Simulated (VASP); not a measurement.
# CeNiAsO (P4/nmm) in VASP: further runs, part 2 of 2

VASP 6.6.1. The steps go on from the part before.

### Step 4. Relaxation of cell and atoms, PBEsol, collinear spin, ferromagnetic start

Input file INCAR:

```
SYSTEM = CeNiAsO
PREC = Accurate
ENCUT = 600
EDIFF = 1E-6
ISMEAR = -1
SIGMA = 0.05
LREAL = .False.
LASPH = .True.
NELM = 120
ALGO = Normal
ISIF = 3
LWAVE = .False.
LCHARG = .False.
ISPIN = 2
MAGMOM = 1 1 0 0 1 1 0 0
LORBIT = 11
LMAXMIX = 6
GGA = PS
IBRION = 2
NSW = 60
EDIFFG = -0.01
```

Input file KPOINTS:

```
Automatic mesh
0
Gamma
  5 5 3
  0 0 0
```

Input file POSCAR:

```
CeNiAsO
1.0
    4.0145370000      0.0000000000      0.0000000000
    0.0000000000      4.0145370000      0.0000000000
    0.0000000000      0.0000000000      7.9072300000
Ce As Ni O
2 2 2 2
Direct
    0.5000000000      0.0000000000      0.1547390000
    0.0000000000      0.5000000000      0.8452610000
    0.5000000000      0.0000000000      0.6486320000
    0.0000000000      0.5000000000      0.3513680000
    0.5000000000      0.5000000000      0.5000000000
    0.0000000000      0.0000000000      0.5000000000
    0.5000000000      0.5000000000      0.0000000000
    0.0000000000      0.0000000000      0.0000000000
```

Command:

```bash
$ cat potpaw_PBE.64/Ce/POTCAR potpaw_PBE.64/As/POTCAR potpaw_PBE.64/Ni/POTCAR potpaw_PBE.64/O/POTCAR > POTCAR
$ mpirun -np 1 vasp_std > vasp.out
```

It took 14 min on 1 thread of Intel Xeon 6975P-C (Granite Rapids), shared host; peak memory 0.43 GiB.

It converged, with:

```yaml
Free_energy: -61.4479 eV
Relaxed_volume: 15.26 Å³/atom
Relaxed_cell: a = 3.948 Å, b = 3.948 Å, c = 7.831 Å, α = 90.00°, β = 90.00°, γ = 90.00°
Space_group_after_relaxing_to_0.05_Å: P4/nmm (No. 129)
Energy_gained_by_relaxing: 12.1 meV/atom
Ionic_steps: 12
Pressure_after_relaxing: 0.0 GPa
Band_gap_on_the_k_mesh: none (metal or under the smearing width)
Net_moment: 0.00 μB per cell
Valence_electrons_inside_the_program's_atomic_spheres: Ce 9.68; As 2.86; Ni 9.46; O 5.01
```

Forces on the atoms (eV/Å):
```
Ce   0.000  0.000  0.003
Ce   0.000  0.000 -0.003
As   0.000  0.000  0.002
As   0.000  0.000 -0.002
Ni   0.000  0.000  0.000
Ni   0.000  0.000  0.000
O    0.000  0.000  0.000
O    0.000  0.000  0.000
```

Step by step:
```tsv
step	energy change (eV)	largest force (eV/Å)	pressure (GPa)	volume (Å³)
1	0.0000	0.3042	-4.68	127.44
2	0.0036	0.8036	5.74	119.05
3	-0.0684	0.5130	0.13	123.19
4	-0.0882	0.2883	0.07	122.62
5	-0.0966	0.0345	0.08	121.97
6	-0.0966	0.0383	0.06	121.94
7	-0.0969	0.0115	0.02	122.05
8	-0.0971	0.0103	-0.08	122.14
9	-0.0971	0.0257	0.16	122.00
10	-0.0971	0.0184	0.04	122.06
11	-0.0971	0.0184	0.09	122.04
12	-0.0972	0.0028	0.04	122.08
```

Final structure:
```
Ce As Ni O
1.0
     3.94839    0.00000    0.00000
     0.00000    3.94839    0.00000
     0.00000    0.00000    7.83093
Ce As Ni O
2 2 2 2
Direct
  0.50000 0.00000 0.15500
  0.00000 0.50000 0.84500
  0.50000 0.00000 0.65624
  0.00000 0.50000 0.34376
  0.50000 0.50000 0.50000
  0.00000 0.00000 0.50000
  0.50000 0.50000 0.00000
  0.00000 0.00000 0.00000
```

Levels at points of the mesh, in eV from the Fermi level:
Spin up:
```csv
k point,band 31,band 32,band 33,band 34,band 35,band 36
"(0.00, 0.00, 0.00)",-0.77,0.15,0.25,0.30,0.31,0.40
```
Spin down:
```
           k point  band 31  band 32  band 33  band 34  band 35  band 36
(0.00, 0.00, 0.00)    -0.77     0.15     0.25     0.30     0.31     0.40
```

Caveat: the magnetic or orbital state may not be the lowest; the PAW data sets were made with another functional, which shifts forces and pressure a little; spin-orbit coupling is left out, which moves the levels of the heavy elements; without U or exact exchange the f levels are misplaced, which can close gaps and shift moments and volumes. With open d or f shells a metallic result of PBEsol can be an artefact of self-interaction; +U or a hybrid may open a gap.

### Step 5. Relaxation of cell and atoms, RPBE, collinear spin, ferromagnetic start

INCAR, as its differences from that of step 4:

```diff
@@ -17,3 +17,3 @@
 LMAXMIX = 6
-GGA = PS
+GGA = RP
 IBRION = 2
```

KPOINTS is that of step 4.

POSCAR is that of step 4.

Command:

```bash
$ cat potpaw_PBE.64/Ce/POTCAR potpaw_PBE.64/As/POTCAR potpaw_PBE.64/Ni/POTCAR potpaw_PBE.64/O/POTCAR > POTCAR
$ mpirun -np 1 vasp_std > vasp.out
```

Run time: 19 min. Hardware: 1 thread of Intel Xeon 6975P-C (Granite Rapids), shared host; peak memory 0.41 GiB.

It converged, with:

| Property | Result |
| --- | --- |
| Free energy | -53.6570 eV |
| Relaxed volume | 16.49 Å³/atom |
| Relaxed cell | a = 4.035 Å, b = 4.035 Å, c = 8.100 Å, α = 90.00°, β = 90.00°, γ = 90.00° |
| Space group after relaxing (to 0.05 Å) | P4/nmm (No. 129) |
| Energy gained by relaxing | 10.1 meV/atom |
| Ionic steps | 16 |
| Pressure after relaxing | 0.0 GPa |
| Largest force after relaxing | 0.006 eV/Å |
| Band gap on the k mesh | none (metal or under the smearing width) |
| Net moment | 0.00 μB per cell |
| Valence electrons inside the program's atomic spheres | Ce 9.63; As 2.81; Ni 9.32; O 5.03 |

Forces in eV/Å, atoms in the order of the input:
```
Ce   0.000  0.000  0.001
Ce   0.000  0.000 -0.001
As   0.000  0.000 -0.006
As   0.000  0.000  0.006
Ni   0.000  0.000  0.000
Ni   0.000  0.000  0.000
O    0.000  0.000  0.000
O    0.000  0.000  0.000
```

The path:
```
step  energy change (eV)  largest force (eV/Å)  pressure (GPa)  volume (Å³)
   1              0.0000                0.5913            4.37       127.44
   2             -0.0139                0.6041           -3.72       135.61
   3             -0.0644                0.3234           -0.17       131.66
   4             -0.0744                0.1237           -0.09       131.82
   5             -0.0778                0.0749            0.00       131.97
   6             -0.0796                0.0384           -0.06       132.00
   7             -0.0807                0.0224           -0.16       132.05
   8             -0.0807                0.0263           -0.17       132.06
   9             -0.0805                0.0291            0.31       131.59
  10             -0.0808                0.0105            0.02       131.87
  11             -0.0808                0.0107            0.06       131.87
  12             -0.0808                0.0185           -0.07       131.96
  13             -0.0808                0.0127           -0.03       131.89
  14             -0.0808                0.0113           -0.04       131.88
  15             -0.0808                0.0110            0.00       131.87
  16             -0.0808                0.0060            0.03       131.89
```

Final structure:
```xyz
8
Lattice="4.0352 0.0000 0.0000 0.0000 4.0352 0.0000 0.0000 0.0000 8.1001" Properties=species:S:1:pos:R:3 pbc="T T T"
Ce    2.0176    0.0000    1.2290
Ce    0.0000    2.0176    6.8711
As    2.0176    0.0000    5.2958
As    0.0000    2.0176    2.8043
Ni    2.0176    2.0176    4.0501
Ni    0.0000    0.0000    4.0501
O     2.0176    2.0176    8.1001
O     0.0000    0.0000    8.1001
```

Levels at points of the mesh, in eV from the Fermi level:
Spin up:
```csv
k point,band 29,band 30,band 31,band 32,band 33,band 34,band 35,band 36,band 37,band 38
"(0.00, 0.00, 0.00)",-1.06,-1.06,-0.74,0.12,0.19,0.25,0.25,0.31,0.31,0.45
```
Spin down:
| k point | band 29 | band 30 | band 31 | band 32 | band 33 | band 34 | band 35 | band 36 | band 37 | band 38 |
| --- | --- | --- | --- | --- | --- | --- | --- | --- | --- | --- |
| (0.00, 0.00, 0.00) | -1.06 | -1.06 | -0.74 | 0.12 | 0.19 | 0.25 | 0.25 | 0.31 | 0.31 | 0.45 |

Caveat: the magnetic or orbital state may not be the lowest; the PAW data sets were made with another functional, which shifts forces and pressure a little; spin-orbit coupling is left out, which moves the levels of the heavy elements; without U or exact exchange the f levels are misplaced, which can close gaps and shift moments and volumes. The state reached can hang on the start; a lower one may exist.

### Step 6. Relaxation of cell and atoms, revPBE, collinear spin, ferromagnetic start

INCAR, as its differences from that of step 5:

```diff
@@ -17,3 +17,3 @@
 LMAXMIX = 6
-GGA = RP
+GGA = RE
 IBRION = 2
```

KPOINTS is that of step 5.

POSCAR is that of step 5.

Potentials or basis: VASP PAW PBE potentials, release 64 (Ce, As, Ni, O).

Command:

```bash
$ cat potpaw_PBE.64/Ce/POTCAR potpaw_PBE.64/As/POTCAR potpaw_PBE.64/Ni/POTCAR potpaw_PBE.64/O/POTCAR > POTCAR
$ mpirun -np 1 vasp_std > vasp.out
```

It took 14 min on 1 thread of Intel Xeon 6975P-C (Granite Rapids), shared host; peak memory 0.43 GiB.

It converged, with:

```
Free energy                                           : -54.2482 eV
Relaxed volume                                        : 16.34 Å³/atom
Relaxed cell                                          : a = 4.026 Å, b = 4.026 Å, c = 8.066 Å, α = 90.00°, β = 90.00°, γ = 90.00°
Space group after relaxing (to 0.05 Å)                : P4/nmm (No. 129)
Energy gained by relaxing                             : 7.3 meV/atom
Ionic steps                                           : 10
Pressure after relaxing                               : 0.1 GPa
Largest force after relaxing                          : 0.009 eV/Å
Band gap on the k mesh                                : none (metal or under the smearing width)
Net moment                                            : 0.00 μB per cell
Valence electrons inside the program's atomic spheres : Ce 9.63; As 2.82; Ni 9.34; O 5.02
```

Forces in eV/Å, atoms in the order of the input:
```
Ce   0.000  0.000  0.003
Ce   0.000  0.000 -0.003
As   0.000  0.000 -0.009
As   0.000  0.000  0.009
Ni   0.000  0.000  0.000
Ni   0.000  0.000  0.000
O    0.000  0.000  0.000
O    0.000  0.000  0.000
```

Step by step:
```
step  energy change (eV)  largest force (eV/Å)  pressure (GPa)  volume (Å³)
   1              0.0000                0.5570            3.48       127.44
   2             -0.0112                0.5042           -3.15       133.93
   3             -0.0438                0.2853           -0.21       130.84
   4             -0.0529                0.1183           -0.15       130.88
   5             -0.0560                0.0841           -0.01       130.92
   6             -0.0577                0.0424           -0.04       130.90
   7             -0.0587                0.0255           -0.09       130.86
   8             -0.0587                0.0294           -0.07       130.86
   9             -0.0587                0.0131            0.14       130.67
  10             -0.0588                0.0092            0.06       130.73
```

Final structure:
```
Ce As Ni O
1.0
     4.02587    0.00000    0.00000
     0.00000    4.02587    0.00000
     0.00000    0.00000    8.06593
Ce As Ni O
2 2 2 2
Cartesian
  2.0129 0.0000 1.2268
  0.0000 2.0129 6.8392
  2.0129 4.0259 5.2763
  0.0000 2.0129 2.7896
  2.0129 2.0129 4.0330
  0.0000 0.0000 4.0330
  2.0129 2.0129 8.0659
  0.0000 0.0000 8.0659
```

Levels at points of the mesh, in eV from the Fermi level:
Spin up:
| k point | band 29 | band 30 | band 31 | band 32 | band 33 | band 34 | band 35 | band 36 | band 37 | band 38 |
| --- | --- | --- | --- | --- | --- | --- | --- | --- | --- | --- |
| (0.00, 0.00, 0.00) | -1.07 | -1.07 | -0.74 | 0.12 | 0.19 | 0.25 | 0.26 | 0.32 | 0.32 | 0.46 |
Spin down:
| k point | band 29 | band 30 | band 31 | band 32 | band 33 | band 34 | band 35 | band 36 | band 37 | band 38 |
| --- | --- | --- | --- | --- | --- | --- | --- | --- | --- | --- |
| (0.00, 0.00, 0.00) | -1.07 | -1.07 | -0.74 | 0.12 | 0.19 | 0.25 | 0.26 | 0.32 | 0.32 | 0.46 |

Caveat: the magnetic or orbital state may not be the lowest; the PAW data sets were made with another functional, which shifts forces and pressure a little; spin-orbit coupling is left out, which moves the levels of the heavy elements; without U or exact exchange the f levels are misplaced, which can close gaps and shift moments and volumes. The state reached can hang on the start; a lower one may exist.

### Step 7. Overview

```csv
level,potentials or basis,gap on the mesh (eV),pressure (GPa),moment (μB),relaxed volume (Å³/atom),largest force (eV/Å)
LDA,"VASP PAW LDA potentials, release 64 (Ce, As, Ni, O)",none,0.1,0.00,14.92,0.01
PBE,"VASP PAW PBE potentials, release 64 (Ce, As, Ni, O)",none,0.0,0.00,16.02,-
PBEsol,"VASP PAW PBE potentials, release 64 (Ce, As, Ni, O)",none,0.0,0.00,15.26,-
RPBE,"VASP PAW PBE potentials, release 64 (Ce, As, Ni, O)",none,0.0,0.00,16.49,0.01
revPBE,"VASP PAW PBE potentials, release 64 (Ce, As, Ni, O)",none,0.1,0.00,16.34,0.01
```

Alike in all rows: task relaxation of cell and atoms; spin collinear, ferromagnetic start; cell relaxed; k mesh 5 × 5 × 3; cutoff (eV) 600; smearing fermi-dirac 0.05 eV.

Caveats: the magnetic or orbital state may not be the lowest; spin-orbit coupling is left out, which moves the levels of the heavy elements; without U or exact exchange the f levels are misplaced, which can close gaps and shift moments and volumes; the PAW data sets were made with another functional, which shifts forces and pressure a little (some runs).

Total energies depend on the potentials used, so only differences within one code and one set of settings carry meaning.
